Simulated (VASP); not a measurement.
# ZrRh3 (Pm-3m) in VASP: single point with r2SCAN

Aim: the single point of ZrRh3 with r2SCAN.

Everything below comes from runs of VASP 6.6.1. Logs are shortened: lines on timing, memory, paths and dates and some standing lists are left out, and cuts for length are marked.

## 1. The cell of the first run

Symmetry: Pm-3m, No. 221, cubic system. Conventional cell: a = 3.920 Å, b = 3.920 Å, c = 3.920 Å, α = 90.00°, β = 90.00°, γ = 90.00°. Within 3.7 Å of Zr (site symmetry m-3m) lie 12 Rh at 2.77 Å. Within 3.7 Å of Rh (site symmetry 4/mmm) lie 4 Zr at 2.77 Å and 8 Rh at 2.77 Å.

## 2. Single point, r2SCAN

Contents of POSCAR:

```
ZrRh3
1.0
    3.9200000000      0.0000000000      0.0000000000
    0.0000000000      3.9200000000      0.0000000000
    0.0000000000      0.0000000000      3.9200000000
Zr Rh
1 3
Direct
    0.0000000000      0.0000000000      0.0000000000
    0.0000000000      0.5000000000      0.5000000000
    0.5000000000      0.0000000000      0.5000000000
    0.5000000000      0.5000000000      0.0000000000
```

Contents of INCAR.step1:

```
PREC     = Accurate       # precision mode
ENCUT    = 680            # plane-wave cutoff, eV
ISMEAR   = 0              # smearing method
SIGMA    = 0.1            # smearing width, eV
LREAL    = False          # projectors in reciprocal space
LASPH    = True           # aspherical terms in the spheres
NELM     = 120            # most SCF steps
NBANDS   = 40             # bands
GGA      = PE             # functional
ALGO     = Normal         # electronic algorithm
EDIFF    = 1E-5           # SCF threshold, eV
LWAVE    = True           # write WAVECAR
LCHARG   = False          # write CHGCAR
GGA_COMPAT= False
```

Contents of INCAR.step2:

```
PREC     = Accurate       # precision mode
ENCUT    = 680            # plane-wave cutoff, eV
EDIFF    = 1E-6           # SCF threshold, eV
ISMEAR   = 0              # smearing method
SIGMA    = 0.1            # smearing width, eV
LREAL    = False          # projectors in reciprocal space
LASPH    = True           # aspherical terms in the spheres
NELM     = 120            # most SCF steps
ALGO     = Normal         # electronic algorithm
ISIF     = 2              # what is computed and relaxed
LWAVE    = False          # write WAVECAR
LCHARG   = True           # write CHGCAR
METAGGA  = R2SCAN         # meta-GGA
LMIXTAU  = True         
LELF     = True           # ELF
LVHAR    = True         
NBANDS   = 40             # bands
ISTART   = 1            
GGA_COMPAT= False
```

Contents of KPOINTS:

```
Automatic mesh
0
Gamma
  1 1 1
```

Potentials or basis: VASP PAW PBE potentials, release 64 (Zr_sv, Rh_sv_GW).

On the command line:

```sh
cat potpaw_PBE.64/Zr_sv/POTCAR potpaw_PBE.64/Rh_sv_GW/POTCAR > POTCAR
cp INCAR.step1 INCAR
mpirun -np 1 vasp_gam > vasp.out
cp INCAR.step2 INCAR
mpirun -np 1 vasp_gam > vasp.out
```

OUTCAR:

```text
PREC = Accurate
   ENCUT = 680
   EDIFF = 1E-6
   ISMEAR = 0
   LREAL = False
   LASPH = True
   NELM = 120
   ISIF = 2
   METAGGA = R2SCAN
   ISTART = 1

 ion  position               nearest neighbor table
   1  0.000  0.000  0.000-   2 2.77   3 2.77   4 2.77   2 2.77   3 2.77   2 2.77   4 2.77   2 2.77
                             3 2.77   4 2.77   3 2.77   4 2.77
   2  0.000  0.500  0.500-   1 2.77   1 2.77   1 2.77   1 2.77
   3  0.500  0.000  0.500-   1 2.77   1 2.77   1 2.77   1 2.77
   4  0.500  0.500  0.000-   1 2.77   1 2.77   1 2.77   1 2.77

  LATTYP: Found a simple cubic cell.
 ALAT       =     3.9200000000

  Lattice vectors:

 A1 = (   3.9200000000,   0.0000000000,   0.0000000000)
 A2 = (   0.0000000000,   3.9200000000,   0.0000000000)
 A3 = (   0.0000000000,   0.0000000000,   3.9200000000)

Analysis of symmetry for initial positions (statically):
=====================================================================
 Subroutine PRICEL returns:
 Original cell was already a primitive cell.

 Routine SETGRP: Setting up the symmetry group for a
 simple cubic supercell.

 Subroutine GETGRP returns: Found 48 space group operations
 (whereof 48 operations were pure point group operations)
 out of a pool of 48 trial point group operations.

The static configuration has the point symmetry O_h .

Analysis of symmetry for dynamics (positions and initial velocities):
=====================================================================
 Subroutine PRICEL returns:
 Original cell was already a primitive cell.

 Routine SETGRP: Setting up the symmetry group for a
 simple cubic supercell.

 Subroutine GETGRP returns: Found 48 space group operations
 (whereof 48 operations were pure point group operations)
 out of a pool of 48 trial point group operations.

The dynamic configuration has the point symmetry O_h .

 Subroutine INISYM returns: Found 48 space group operations
 (whereof 48 operations are pure point group operations),
 and found     1 'primitive' translations

----------------------------------------------------------------------------------------

                                     Primitive cell

  volume of cell :      60.2363

  direct lattice vectors                    reciprocal lattice vectors
     3.920000000  0.000000000  0.000000000     0.255102041  0.000000000  0.000000000
     0.000000000  3.920000000  0.000000000     0.000000000  0.255102041  0.000000000
     0.000000000  0.000000000  3.920000000     0.000000000  0.000000000  0.255102041

  length of vectors
     3.920000000  3.920000000  3.920000000     0.255102041  0.255102041  0.255102041

  position of ions in fractional coordinates (direct lattice)
     0.000000000  0.000000000  0.000000000
     0.000000000  0.500000000  0.500000000
     0.500000000  0.000000000  0.500000000
     0.500000000  0.500000000  0.000000000

  ion indices of the primitive-cell ions
   primitive index   ion index
                 1           1
                 2           2
                 3           3
                 4           4

----------------------------------------------------------------------------------------

 KPOINTS: Automatic mesh

Automatic generation of k-mesh.
 Grid dimensions read from file:
 generate k-points for:    1    1    1

 Generating k-lattice:

  Cartesian coordinates                     Fractional coordinates (reciprocal lattice)
     0.255102041  0.000000000  0.000000000     1.000000000  0.000000000  0.000000000
     0.000000000  0.255102041  0.000000000     0.000000000  1.000000000  0.000000000
     0.000000000  0.000000000  0.255102041     0.000000000  0.000000000  1.000000000

  Length of vectors
     0.255102041  0.255102041  0.255102041

  Shift w.r.t. Gamma in fractional coordinates (k-lattice)
     0.000000000  0.000000000  0.000000000

 Subroutine IBZKPT returns following result:
 ===========================================

 Found      1 irreducible k-points:

 Following reciprocal coordinates:
            Coordinates               Weight
  0.000000  0.000000  0.000000      1.000000
   k-points           NKPTS =      1   k-points in BZ     NKDIM =      1   number of bands    NBANDS=     40
   number of dos      NEDOS =    301   number of ions     NIONS =      4
   total plane-waves  NPLWV =  46656
   dimension x,y,z NGX =    36 NGY =   36 NGZ =   36
   dimension x,y,z NGXF=    72 NGYF=   72 NGZF=   72
   ions per type =               1   3
   NGX,Y,Z   is equivalent  to a cutoff of  15.27, 15.27, 15.27 a.u.
   NGXF,Y,Z  is equivalent  to a cutoff of  30.53, 30.53, 30.53 a.u.
 SYSTEM =  unknown system
   PREC   = accura    normal or accurate (medium, high low for compatibility)
   ISTART =      1    job   : 0-new  1-cont  2-samecut
   ICHARG =      0    charge: 1-file 2-atom 10-const
   ISPIN  =      1    spin polarized calculation?
   LNONCOLLINEAR =      F non collinear calculations
   LSORBIT =      F    spin-orbit coupling
   LASPH  =      T    aspherical Exc in radial PAW
   ENCUT  =  680.0 eV  49.98 Ry    7.07 a.u.   8.33  8.33  8.33*2*pi/ulx,y,z
   NELM   =    120;   NELMIN=  2; NELMDL=  0     # of ELM steps
   EDIFF  = 0.1E-05   stopping-criterion for ELM
   LREAL  =      F    real-space projection
   EDIFFG = 0.1E-04   stopping-criterion for IOM
   NSW    =      0    number of steps for IOM
   IBRION =     -1    ionic relax: 0-MD 1-quasi-New 2-CG
   NFREE  =      0    steps in history (QN), initial steepest desc. (CG)
   ISIF   =      2    stress and relaxation
   ISYM   =      2    0-nonsym 1-usesym 2-fastsym
   POTIM  = 0.5000    time-step for ionic-motion
   TEBEG  =    0.0;   TEEND  =   0.0 temperature during run
   PSTRESS=    0.0 pullay stress
   NELECT =      63.0000    total number of electrons
   NUPDOWN=      -1.0000    fix difference up-down
   EMIN   =  10.00;   EMAX   =-10.00  energy-range for DOS
   EFERMI =   0.00;   METHOD = LEGACY
   ISMEAR =     0;   SIGMA  =   0.10  broadening in eV -4-tet -1-fermi 0-gaus
   EFERMI_NEDOS =   21; number of points for ismear=-14 and -15
   IALGO  =     38    algorithm
   IMIX   =      4    mixing-type and parameters
     AMIX     =   0.40;   BMIX     =  1.00
     AMIX_MAG =   1.60;   BMIX_MAG =  1.00
  volume/ion in A,a.u.               =      15.06       101.62
  Fermi-wavevector in a.u.,A,eV,Ry     =   1.661762  3.140276 37.571870  2.761455
  Thomas-Fermi vector in A             =   2.748770
   LORBIT       =      0    0 simple, 1 ext, 2 COOP (PROOUT), +10 PAW based schemes
   METAGGA = R2SCAN    functional components
   LHFCALC =     F    Hartree Fock is set to
   AEXX    =    0.0000 exact exchange contribution
   IVDW    =     0    specifies the selected vdW correction
   LEPSILON=     F    determine dielectric tensor
   LRPA    =     F    only Hartree local field effects (RPA)
 non-spin polarized calculation
 Gauss-broadening in eV      SIGMA  =   0.10
  energy-cutoff  :      680.00
  volume of cell :       60.24
 maximum number of plane-waves:      1235
 NGX is ok and might be reduce to    36
   NGX = 17   NGY = 17   NGZ = 17

 number of electron      62.9999980 magnetization

 Free energy of the ion-electron system (eV)
  ---------------------------------------------------
  ext. energy  EPLUGINS =         0.00000000
  ---------------------------------------------------
  free energy    TOTEN  =       -94.83454825 eV

  energy without entropy =      -94.72854547  energy(sigma->0) =      -94.78154686

 E-fermi :  13.1289     XC(G=0): -14.1250

 val. band max:       13.0604746913   @ k =   0.0000   0.0000   0.0000
 cond. band min:      15.1757354330   @ k =   0.0000   0.0000   0.0000
 fundamental gap:      2.1152607418
 Fermi energy:        13.1288816799

 k-point     1 :       0.0000    0.0000    0.0000
  band No.  band energies     occupation
      1     -67.9591      2.00000
      2     -67.8714      2.00000
      3     -67.8714      2.00000
      4     -39.3943      2.00000
      5     -35.4531      2.00000
      6     -35.4531      2.00000
[... 32 lines left out ...]
     39      16.5392      0.00000
     40      16.5392      0.00000

------------------------ aborting loop because EDIFF is reached ----------------------------------------

  FORCE on cell =-STRESS in cart. coord.  units (eV):
  Direction    XX          YY          ZZ          XY          YZ          ZX
  --------------------------------------------------------------------------------------
  -------------------------------------------------------------------------------------
  Total        3.7101945      3.7101945      3.7101945     -0.0000000     -0.0000000      0.0000000
  in kB       98.6845265     98.6845265     98.6845265     -0.0000000     -0.0000000      0.0000000
  external PRESSURE =      98.6845265 kB  Pullay stress =       0.0000000 kB

 VOLUME and BASIS-vectors are now :
 -----------------------------------------------------------------------------
  energy-cutoff  :      680.00
  volume of cell :       60.24
      direct lattice vectors                 reciprocal lattice vectors
     3.920000000  0.000000000  0.000000000     0.255102041  0.000000000  0.000000000
     0.000000000  3.920000000  0.000000000     0.000000000  0.255102041  0.000000000
     0.000000000  0.000000000  3.920000000     0.000000000  0.000000000  0.255102041

 POSITION                                       TOTAL-FORCE (eV/Angst)
 -----------------------------------------------------------------------------------
      0.00000      0.00000      0.00000         0.000000      0.000000      0.000000
      0.00000      1.96000      1.96000         0.000000      0.000000      0.000000
      1.96000      0.00000      1.96000         0.000000      0.000000      0.000000
      1.96000      1.96000      0.00000         0.000000      0.000000      0.000000
 -----------------------------------------------------------------------------------
    total drift:                                0.000000      0.000000      0.000000

  FREE ENERGIE OF THE ION-ELECTRON SYSTEM (eV)
  ---------------------------------------------------
  free  energy   TOTEN  =       -94.8345482488 eV

  energy  without entropy=      -94.7285454721  energy(sigma->0) =      -94.78154686
```

Run time: 48 s. Hardware: 1 thread of Intel Xeon Platinum 8488C (Sapphire Rapids), shared host; peak memory 0.22 GiB.

What came out:

| Quantity | Value |
| --- | --- |
| Free energy | -94.8345 eV |
| Pressure | 9.9 GPa |
| Band gap on the k mesh | zero (an odd number of electrons rules out a gap without spin polarisation) |

Caveat: the k points lie up to 1.60 Å⁻¹ apart, too coarse for converged energies and pressures of a metal; the PAW data sets were made with another functional, which shifts forces and pressure a little.

The gap in the log of VASP goes by the Fermi energy; the results here count the filled bands.